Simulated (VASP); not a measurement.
# CaC2 (R-3m) in VASP: notebook

The runs below take CaC2 through single point, with r2SCAN.

All numbers are computed with VASP 6.6.1; they aren't measurements. Logs are shortened: lines on timing, memory, paths and dates and some standing lists are left out, and cuts for length are marked.

## 1. The cell of the first run

The structure is trigonal, space group R-3m (No. 166). The conventional cell has a = 3.861 Å, b = 3.861 Å, c = 12.135 Å, α = 90.00°, β = 90.00°, γ = 120.00°. Within 3.5 Å of Ca (site symmetry -3m) lie 12 C at 2.63 to 3.46 Å. Within 1.7 Å of C (site symmetry 3m) lie 1 C at 1.25 Å.

## 2. Single point, r2SCAN (strain along c alone, the other axes held: +3.0 %, then relaxed in part)

Contents of POSCAR:

```
CaC2
1.0
    3.8614629663      0.0000000000      0.0000000000
   -1.9307314831      3.3441250246      0.0000000000
    0.0000000000      0.0000000000     12.1353553707
Ca C
3 6
Direct
    0.0000000000      0.0000000000      0.0000000000
    0.6666666667      0.3333333333      0.3333333333
    0.3333333333      0.6666666667      0.6666666667
    0.6666666667      0.3333333333      0.8847269995
    0.6666666667      0.3333333333      0.7819396671
    0.3333333333      0.6666666667      0.2180603329
    0.3333333333      0.6666666667      0.1152730005
    0.0000000000      0.0000000000      0.5513936662
    0.0000000000      0.0000000000      0.4486063338
```

Contents of INCAR.step1:

```
SYSTEM = CaC2
PREC     = Accurate       ! precision mode
ENCUT    = 520            ! plane-wave cutoff, eV
ISMEAR   = 0              ! smearing method
SIGMA    = 0.02           ! smearing width, eV
LREAL    = .False.        ! projectors in reciprocal space
LASPH    = .True.         ! aspherical terms in the spheres
NELM     = 60             ! most SCF steps
NBANDS   = 37             ! bands
GGA      = PE             ! functional
ALGO     = Normal         ! electronic algorithm
EDIFF    = 1E-4           ! SCF threshold, eV
LWAVE    = .True.         ! write WAVECAR
LCHARG   = .False.        ! write CHGCAR
```

Contents of INCAR.step2:

```
SYSTEM = CaC2
PREC     = Accurate       ! precision mode
ENCUT    = 520            ! plane-wave cutoff, eV
EDIFF    = 1E-6           ! SCF threshold, eV
ISMEAR   = 0              ! smearing method
SIGMA    = 0.02           ! smearing width, eV
LREAL    = .False.        ! projectors in reciprocal space
LASPH    = .True.         ! aspherical terms in the spheres
NELM     = 60             ! most SCF steps
ALGO     = Normal         ! electronic algorithm
ISIF     = 2              ! what is computed and relaxed
LWAVE    = .False.        ! write WAVECAR
LCHARG   = .False.        ! write CHGCAR
METAGGA  = R2SCAN         ! meta-GGA
LMIXTAU  = .True.       
NBANDS   = 37             ! bands
ISTART   = 1
```

Contents of KPOINTS:

```
Automatic mesh
0
Gamma
  9 9 2
  0 0 0
```

Potentials or basis: VASP PAW PBE potentials, release 64 (Ca_sv, C).

Launch:

```
> cat potpaw_PBE.64/Ca_sv/POTCAR potpaw_PBE.64/C/POTCAR > POTCAR
> cp INCAR.step1 INCAR
> mpirun -np 1 vasp_std > vasp.out
> cp INCAR.step2 INCAR
> mpirun -np 1 vasp_std > vasp.out
```

OUTCAR:

```text
SYSTEM = CaC2
   PREC = Accurate
   ENCUT = 520
   EDIFF = 1E-6
   ISMEAR = 0
   LREAL = .False.
   LASPH = .True.
   NELM = 60
   ISIF = 2
   METAGGA = R2SCAN
   ISTART = 1

 ion  position               nearest neighbor table
   1  0.000  0.000  0.000-
   2  0.667  0.333  0.333-
   3  0.333  0.667  0.667-
   4  0.667  0.333  0.885-   5 1.25
   5  0.667  0.333  0.782-   4 1.25
   6  0.333  0.667  0.218-   7 1.25
   7  0.333  0.667  0.115-   6 1.25
   8  0.000  0.000  0.551-   9 1.25
   9  0.000  0.000  0.449-   8 1.25

  LATTYP: Found a hexagonal cell.
 ALAT       =     3.8614629663
 C/A-ratio  =     3.1426833500

  Lattice vectors:

 A1 = (   3.8614629663,   0.0000000000,   0.0000000000)
 A2 = (  -1.9307314831,   3.3441250246,   0.0000000000)
 A3 = (   0.0000000000,   0.0000000000,  12.1353553707)

Analysis of symmetry for initial positions (statically):
=====================================================================
 Subroutine PRICEL returns following result:

  LATTYP: Found a trigonal (rhomboedric) cell.
 ALAT       =     4.6187966046
 COS(alpha) =     0.6505250297

  Lattice vectors:

 A1 = (   0.0000000002,  -2.2294166832,   4.0451184565)
 A2 = (   1.9307314828,   1.1147083418,   4.0451184577)
 A3 = (  -1.9307314829,   1.1147083414,   4.0451184565)

   3 primitive cells build up your supercell.

 Routine SETGRP: Setting up the symmetry group for a
 hexagonal supercell.

 Subroutine GETGRP returns: Found 12 space group operations
 (whereof 12 operations were pure point group operations)
 out of a pool of 24 trial point group operations.

The static configuration has the point symmetry D_3d.

Analysis of symmetry for dynamics (positions and initial velocities):
=====================================================================
 Subroutine PRICEL returns following result:

  LATTYP: Found a trigonal (rhomboedric) cell.
 ALAT       =     4.6187966046
 COS(alpha) =     0.6505250297

  Lattice vectors:

 A1 = (   0.0000000002,  -2.2294166832,   4.0451184565)
 A2 = (   1.9307314828,   1.1147083418,   4.0451184577)
 A3 = (  -1.9307314829,   1.1147083414,   4.0451184565)

   3 primitive cells build up your supercell.

 Routine SETGRP: Setting up the symmetry group for a
[... 108 lines left out ...]
   LREAL  =      F    real-space projection
   EDIFFG = 0.1E-04   stopping-criterion for IOM
   NSW    =      0    number of steps for IOM
   IBRION =     -1    ionic relax: 0-MD 1-quasi-New 2-CG
   NFREE  =      0    steps in history (QN), initial steepest desc. (CG)
   ISIF   =      2    stress and relaxation
   ISYM   =      2    0-nonsym 1-usesym 2-fastsym
   POTIM  = 0.5000    time-step for ionic-motion
   TEBEG  =    0.0;   TEEND  =   0.0 temperature during run
   PSTRESS=    0.0 pullay stress
   NELECT =      54.0000    total number of electrons
   NUPDOWN=      -1.0000    fix difference up-down
   EMIN   =  10.00;   EMAX   =-10.00  energy-range for DOS
   EFERMI =   0.00;   METHOD = LEGACY
   ISMEAR =     0;   SIGMA  =   0.02  broadening in eV -4-tet -1-fermi 0-gaus
   EFERMI_NEDOS =   21; number of points for ismear=-14 and -15
   IALGO  =     38    algorithm
   IMIX   =      4    mixing-type and parameters
     AMIX     =   0.40;   BMIX     =  1.00
     AMIX_MAG =   1.60;   BMIX_MAG =  1.00
  volume/ion in A,a.u.               =      17.41       117.50
  Fermi-wavevector in a.u.,A,eV,Ry     =   1.147741  2.168915 17.923074  1.317309
  Thomas-Fermi vector in A             =   2.284419
   LORBIT       =      0    0 simple, 1 ext, 2 COOP (PROOUT), +10 PAW based schemes
   METAGGA = R2SCAN    functional components
   LHFCALC =     F    Hartree Fock is set to
   AEXX    =    0.0000 exact exchange contribution
   IVDW    =     0    specifies the selected vdW correction
   LEPSILON=     F    determine dielectric tensor
   LRPA    =     F    only Hartree local field effects (RPA)
 non-spin polarized calculation
 Gauss-broadening in eV      SIGMA  =   0.02
  energy-cutoff  :      520.00
  volume of cell :      156.71
 maximum number of plane-waves:      4254
 NGX is ok and might be reduce to    30
   NGX = 15   NGY = 15   NGZ = 45

 number of electron      53.9999998 magnetization

 Free energy of the ion-electron system (eV)
  ---------------------------------------------------
  ext. energy  EPLUGINS =         0.00000000
  ---------------------------------------------------
  free energy    TOTEN  =       -81.50788636 eV

  energy without entropy =      -81.50788636  energy(sigma->0) =      -81.50788636

 E-fermi :   0.7369     XC(G=0):  -9.4691

 val. band max:        0.5465616098   @ k =   0.0000   0.0000   0.5000
 cond. band min:       3.7868722193   @ k =   0.4444   0.0000   0.0000
 fundamental gap:      3.2403106094
 Fermi energy:         0.7368970713

 k-point     1 :       0.0000    0.0000    0.0000
  band No.  band energies     occupation
      1     -40.0149      2.00000
      2     -40.0138      2.00000
      3     -40.0138      2.00000
      4     -20.2270      2.00000
      5     -20.2270      2.00000
      6     -20.1874      2.00000
[... 949 lines left out ...]
     36       7.2304      0.00000
     37       7.6713      0.00000

------------------------ aborting loop because EDIFF is reached ----------------------------------------

  FORCE on cell =-STRESS in cart. coord.  units (eV):
  Direction    XX          YY          ZZ          XY          YZ          ZX
  --------------------------------------------------------------------------------------
  -------------------------------------------------------------------------------------
  Total       -0.7503946     -0.7503946     -2.3668193     -0.0000000      0.0000000      0.0000000
  in kB       -7.6720849     -7.6720849    -24.1985200     -0.0000000      0.0000000      0.0000000
  external PRESSURE =     -13.1808966 kB  Pullay stress =       0.0000000 kB

 VOLUME and BASIS-vectors are now :
 -----------------------------------------------------------------------------
  energy-cutoff  :      520.00
  volume of cell :      156.71
      direct lattice vectors                 reciprocal lattice vectors
     3.861462966  0.000000000  0.000000000     0.258969206  0.149515941  0.000000000
    -1.930731483  3.344125025  0.000000000     0.000000000  0.299031882  0.000000000
     0.000000000  0.000000000 12.135355371     0.000000000  0.000000000  0.082403850

 POSITION                                       TOTAL-FORCE (eV/Angst)
 -----------------------------------------------------------------------------------
      0.00000      0.00000      0.00000         0.000000     -0.000000      0.000000
      1.93073      1.11471      4.04512         0.000000     -0.000000      0.000000
     -0.00000      2.22942      8.09024        -0.000000     -0.000000      0.000000
      1.93073      1.11471     10.73648        -0.000000      0.000000      0.166859
      1.93073      1.11471      9.48912        -0.000000      0.000000     -0.166859
     -0.00000      2.22942      2.64624        -0.000000      0.000000      0.166859
     -0.00000      2.22942      1.39888         0.000000     -0.000000     -0.166859
      0.00000      0.00000      6.69136        -0.000000      0.000000      0.166859
      0.00000      0.00000      5.44400         0.000000     -0.000000     -0.166859
 -----------------------------------------------------------------------------------
    total drift:                                0.000000     -0.000000      0.000000

  FREE ENERGIE OF THE ION-ELECTRON SYSTEM (eV)
  ---------------------------------------------------
  free  energy   TOTEN  =       -81.5078863575 eV

  energy  without entropy=      -81.5078863575  energy(sigma->0) =      -81.50788636
```

OUTCAR.step1:

```text
SYSTEM = CaC2
   PREC = Accurate
   ENCUT = 520
   ISMEAR = 0
   LREAL = .False.
   LASPH = .True.
   NELM = 60
[... 1216 lines left out ...]
     -0.00000      2.22942      1.39888        -0.000000      0.000000     -0.732242
      0.00000      0.00000      6.69136         0.000000      0.000000      0.732242
      0.00000      0.00000      5.44400        -0.000000     -0.000000     -0.732242
 -----------------------------------------------------------------------------------
    total drift:                                0.000000     -0.000000      0.000000

  FREE ENERGIE OF THE ION-ELECTRON SYSTEM (eV)
  ---------------------------------------------------
  free  energy   TOTEN  =       -60.6505515323 eV

  energy  without entropy=      -60.6505515323  energy(sigma->0) =      -60.65055153
```

OSZICAR.step1:

```text
N       E                     dE             d eps       ncg     rms          rms(c)
DAV:   1     0.461196517753E+03    0.46120E+03   -0.26239E+04  1776   0.137E+03
DAV:   2    -0.356264430725E+02   -0.49682E+03   -0.48619E+03  2363   0.374E+02
DAV:   3    -0.677140854303E+02   -0.32088E+02   -0.31964E+02  2688   0.868E+01
DAV:   4    -0.691259029143E+02   -0.14118E+01   -0.14091E+01  3008   0.170E+01
DAV:   5    -0.691772034391E+02   -0.51301E-01   -0.51295E-01  2553   0.255E+00    0.158E+01
DAV:   6    -0.611088007248E+02    0.80684E+01   -0.20315E+01  2096   0.150E+01    0.755E+00
DAV:   7    -0.606298503855E+02    0.47895E+00   -0.60440E+00  2528   0.807E+00    0.319E+00
DAV:   8    -0.606845085052E+02   -0.54658E-01   -0.13370E+00  2195   0.450E+00    0.108E+00
DAV:   9    -0.606446031238E+02    0.39905E-01   -0.25836E-01  2219   0.184E+00    0.241E-01
DAV:  10    -0.606492151459E+02   -0.46120E-02   -0.22775E-02  2996   0.544E-01    0.148E-01
DAV:  11    -0.606505061202E+02   -0.12910E-02   -0.33946E-03  2158   0.216E-01    0.829E-02
DAV:  12    -0.606505515323E+02   -0.45412E-04   -0.79089E-04  2307   0.141E-01
   1 F= -.60650552E+02 E0= -.60650552E+02  d E =-.191941E-41
```

It took 6.9 min on 1 thread of Intel Xeon Platinum 8488C (Sapphire Rapids), shared host; peak memory 0.36 GiB.

What came out:

| Property | Result |
| --- | --- |
| Free energy | -81.5079 eV |
| Pressure | -1.3 GPa |
| Largest force | 0.167 eV/Å |
| Band gap on the k mesh | 3.24 eV |

Forces on the atoms (eV/Å):
```
Ca   0.000  0.000  0.000
Ca   0.000  0.000  0.000
Ca   0.000  0.000  0.000
C    0.000  0.000  0.167
C    0.000  0.000 -0.167
C    0.000  0.000  0.167
C    0.000  0.000 -0.167
C    0.000  0.000  0.167
C    0.000  0.000 -0.167
```

Levels at points of the mesh, in eV from the valence-band top:
```tsv
k point	band 23	band 24	band 25	band 26	band 27	band 28	band 29	band 30	band 31	band 32
(0.00, 0.00, 0.00)	-1.03	-0.54	-0.54	-0.45	-0.45	3.82	3.82	5.04	5.63	5.63
(0.00, 0.00, 0.50)	-0.72	-0.72	-0.72	-0.72	0.00	4.35	4.35	4.35	4.35	5.19
```

Caveat: the cell differs from its parent crystal (strain along c alone, the other axes held: +3.0 %, then relaxed in part); the PAW data sets were made with another functional, which shifts forces and pressure a little. A k mesh can miss the band edges.

## 3. Single point, r2SCAN

POSCAR is that of step 2.

Contents of INCAR.step1:

```
PREC = Accurate ; ENCUT = 520
ISMEAR = 0 ; SIGMA = 0.02
LREAL = F ; LASPH = T
NELM = 60 ; NBANDS = 37
GGA = PE ; ALGO = Normal
EDIFF = 1E-4 ; LWAVE = T
LCHARG = F
```

Contents of INCAR.step2:

```
PREC = Accurate ; ENCUT = 520
EDIFF = 1E-6 ; ISMEAR = 0
SIGMA = 0.02 ; LREAL = F
LASPH = T ; NELM = 60
ALGO = Normal ; ISIF = 2
LWAVE = F ; LCHARG = F
METAGGA = R2SCAN ; LMIXTAU = T
NBANDS = 37 ; ISTART = 1
```

Contents of KPOINTS:

```
regular mesh
0
Gamma
  9 9 2
```

Potentials or basis: VASP PAW PBE potentials, release 64 (Ca_sv, C).

Launch:

```
> cat potpaw_PBE.64/Ca_sv/POTCAR potpaw_PBE.64/C/POTCAR > POTCAR
> cp INCAR.step1 INCAR
> mpirun -np 1 vasp_std > vasp.out
> cp INCAR.step2 INCAR
> mpirun -np 1 vasp_std > vasp.out
```

Run time: 7.3 min. Hardware: 1 thread of Intel Xeon Platinum 8488C (Sapphire Rapids), shared host; peak memory 0.36 GiB.

The run converged. Its results:

```yaml
Free_energy: -81.5079 eV
Pressure: -1.3 GPa
Largest_force: 0.167 eV/Å
Band_gap_on_the_k_mesh: 3.24 eV
```

Forces on the atoms (eV/Å):
```
Ca   0.000  0.000  0.000
Ca   0.000  0.000  0.000
Ca   0.000  0.000  0.000
C    0.000  0.000  0.167
C    0.000  0.000 -0.167
C    0.000  0.000  0.167
C    0.000  0.000 -0.167
C    0.000  0.000  0.167
C    0.000  0.000 -0.167
```

Stress tensor (GPa, compression positive):
```
-0.77  0.00  0.00
 0.00 -0.77  0.00
 0.00  0.00 -2.42
```

Levels at points of the mesh, in eV from the valence-band top:
| k point | band 25 | band 26 | band 27 | band 28 | band 29 | band 30 |
| --- | --- | --- | --- | --- | --- | --- |
| (0.00, 0.00, 0.00) | -0.54 | -0.45 | -0.45 | 3.82 | 3.82 | 5.04 |
| (0.00, 0.00, 0.50) | -0.72 | -0.72 | 0.00 | 4.35 | 4.35 | 4.35 |

Caveat: the PAW data sets were made with another functional, which shifts forces and pressure a little. A k mesh can miss the band edges.

## 4. Single point, r2SCAN

This run uses another cell than the first one, of 16.58 Å³/atom.

Contents of POSCAR:

```
CaC2
1.0
    3.8035410218      0.0000000000      0.0000000000
   -1.9017705109      3.2939631492      0.0000000000
    0.0000000000      0.0000000000     11.9070059091
Ca C
3 6
Direct
    0.0000000000      0.0000000000      0.0000000000
    0.6666666667      0.3333333333      0.3333333333
    0.3333333333      0.6666666667      0.6666666667
    0.6666666667      0.3333333333      0.8855824757
    0.6666666667      0.3333333333      0.7810841909
    0.3333333333      0.6666666667      0.2189158091
    0.3333333333      0.6666666667      0.1144175243
    0.0000000000      0.0000000000      0.5522491424
    0.0000000000      0.0000000000      0.4477508576
```

Contents of INCAR.step1:

```
  PREC = Accurate
  ENCUT = 520
  ISMEAR = 0
  SIGMA = 0.02
  LREAL = False
  LASPH = True
  NELM = 100
  NBANDS = 37
  GGA = PE
  ALGO = Normal
  EDIFF = 1E-4
  LWAVE = True
  LCHARG = False
```

Contents of INCAR.step2:

```
  PREC = Accurate
  ENCUT = 520
  EDIFF = 1E-7
  ISMEAR = 0
  SIGMA = 0.02
  LREAL = False
  LASPH = True
  NELM = 100
  ALGO = Normal
  ISIF = 2
  LWAVE = False
  LCHARG = False
  METAGGA = R2SCAN
  LMIXTAU = True
  NBANDS = 37
  ISTART = 1
```

Contents of KPOINTS:

```
Automatic mesh
0
Gamma
  9 9 2
```

Potentials or basis: VASP PAW PBE potentials, release 64 (Ca_sv, C).

Launch:

```
> cat potpaw_PBE.64/Ca_sv/POTCAR potpaw_PBE.64/C/POTCAR > POTCAR
> cp INCAR.step1 INCAR
> mpirun -np 1 vasp_std > vasp.out
> cp INCAR.step2 INCAR
> mpirun -np 1 vasp_std > vasp.out
```

OUTCAR:

```text
PREC = Accurate
   ENCUT = 520
   EDIFF = 1E-7
   ISMEAR = 0
   LREAL = False
   LASPH = True
   NELM = 100
   ISIF = 2
   METAGGA = R2SCAN
   ISTART = 1

 ion  position               nearest neighbor table
   1  0.000  0.000  0.000-   4 2.58   7 2.58   7 2.58   4 2.58   4 2.58   7 2.58
   2  0.667  0.333  0.333-   6 2.58   6 2.58   6 2.58   9 2.58   9 2.58   9 2.58
   3  0.333  0.667  0.667-   5 2.58   5 2.58   5 2.58   8 2.58   8 2.58   8 2.58
   4  0.667  0.333  0.886-   5 1.24   1 2.58   1 2.58   1 2.58
   5  0.667  0.333  0.781-   4 1.24   3 2.58   3 2.58   3 2.58
[... 1185 lines left out ...]
  Total        1.9129931      1.9129931      0.8830158     -0.0000000      0.0000000      0.0000000
  in kB       20.5453984     20.5453984      9.4835221     -0.0000000      0.0000000      0.0000000
  external PRESSURE =      16.8581063 kB  Pullay stress =       0.0000000 kB

 VOLUME and BASIS-vectors are now :
 -----------------------------------------------------------------------------
  energy-cutoff  :      520.00
  volume of cell :      149.18
      direct lattice vectors                 reciprocal lattice vectors
     3.803541022  0.000000000  0.000000000     0.262912900  0.151792834  0.000000000
    -1.901770511  3.293963149  0.000000000     0.000000000  0.303585667  0.000000000
     0.000000000  0.000000000 11.907005909     0.000000000  0.000000000  0.083984169

 POSITION                                       TOTAL-FORCE (eV/Angst)
 -----------------------------------------------------------------------------------
      0.00000      0.00000      0.00000         0.000000     -0.000000      0.000000
      1.90177      1.09799      3.96900        -0.000000     -0.000000      0.000000
     -0.00000      2.19598      7.93800        -0.000000     -0.000000      0.000000
      1.90177      1.09799     10.54464         0.000000     -0.000000      0.161155
      1.90177      1.09799      9.30037        -0.000000      0.000000     -0.161155
     -0.00000      2.19598      2.60663         0.000000     -0.000000      0.161155
     -0.00000      2.19598      1.36237        -0.000000      0.000000     -0.161155
      0.00000      0.00000      6.57563         0.000000     -0.000000      0.161155
      0.00000      0.00000      5.33137         0.000000      0.000000     -0.161155
 -----------------------------------------------------------------------------------
    total drift:                               -0.000000      0.000000      0.000000

  FREE ENERGIE OF THE ION-ELECTRON SYSTEM (eV)
  ---------------------------------------------------
  free  energy   TOTEN  =       -81.5123352136 eV

  energy  without entropy=      -81.5123352136  energy(sigma->0) =      -81.51233521
```

OUTCAR.step1:

```text
PREC = Accurate
   ENCUT = 520
   ISMEAR = 0
   LREAL = False
   LASPH = True
[... 1215 lines left out ...]
     -0.00000      2.19598      2.60663        -0.000000     -0.000000      0.739943
     -0.00000      2.19598      1.36237         0.000000      0.000000     -0.739943
      0.00000      0.00000      6.57563        -0.000000     -0.000000      0.739943
      0.00000      0.00000      5.33137         0.000000      0.000000     -0.739943
 -----------------------------------------------------------------------------------
    total drift:                               -0.000000      0.000000      0.000000

  FREE ENERGIE OF THE ION-ELECTRON SYSTEM (eV)
  ---------------------------------------------------
  free  energy   TOTEN  =       -60.6299975586 eV

  energy  without entropy=      -60.6299975586  energy(sigma->0) =      -60.62999756
```

Wall time 5.8 min (1 thread of AMD EPYC 9R45 (Zen 5), shared host); peak memory 0.3 GiB.

What came out:

```
Free energy            : -81.5123 eV
Pressure               : 1.7 GPa
Largest force          : 0.161 eV/Å
Band gap on the k mesh : 3.16 eV
```

Forces on the atoms (eV/Å):
```
Ca   0.000  0.000  0.000
Ca   0.000  0.000  0.000
Ca   0.000  0.000  0.000
C    0.000  0.000  0.161
C    0.000  0.000 -0.161
C    0.000  0.000  0.161
C    0.000  0.000 -0.161
C    0.000  0.000  0.161
C    0.000  0.000 -0.161
```

Caveat: the PAW data sets were made with another functional, which shifts forces and pressure a little. A k mesh can miss the band edges.
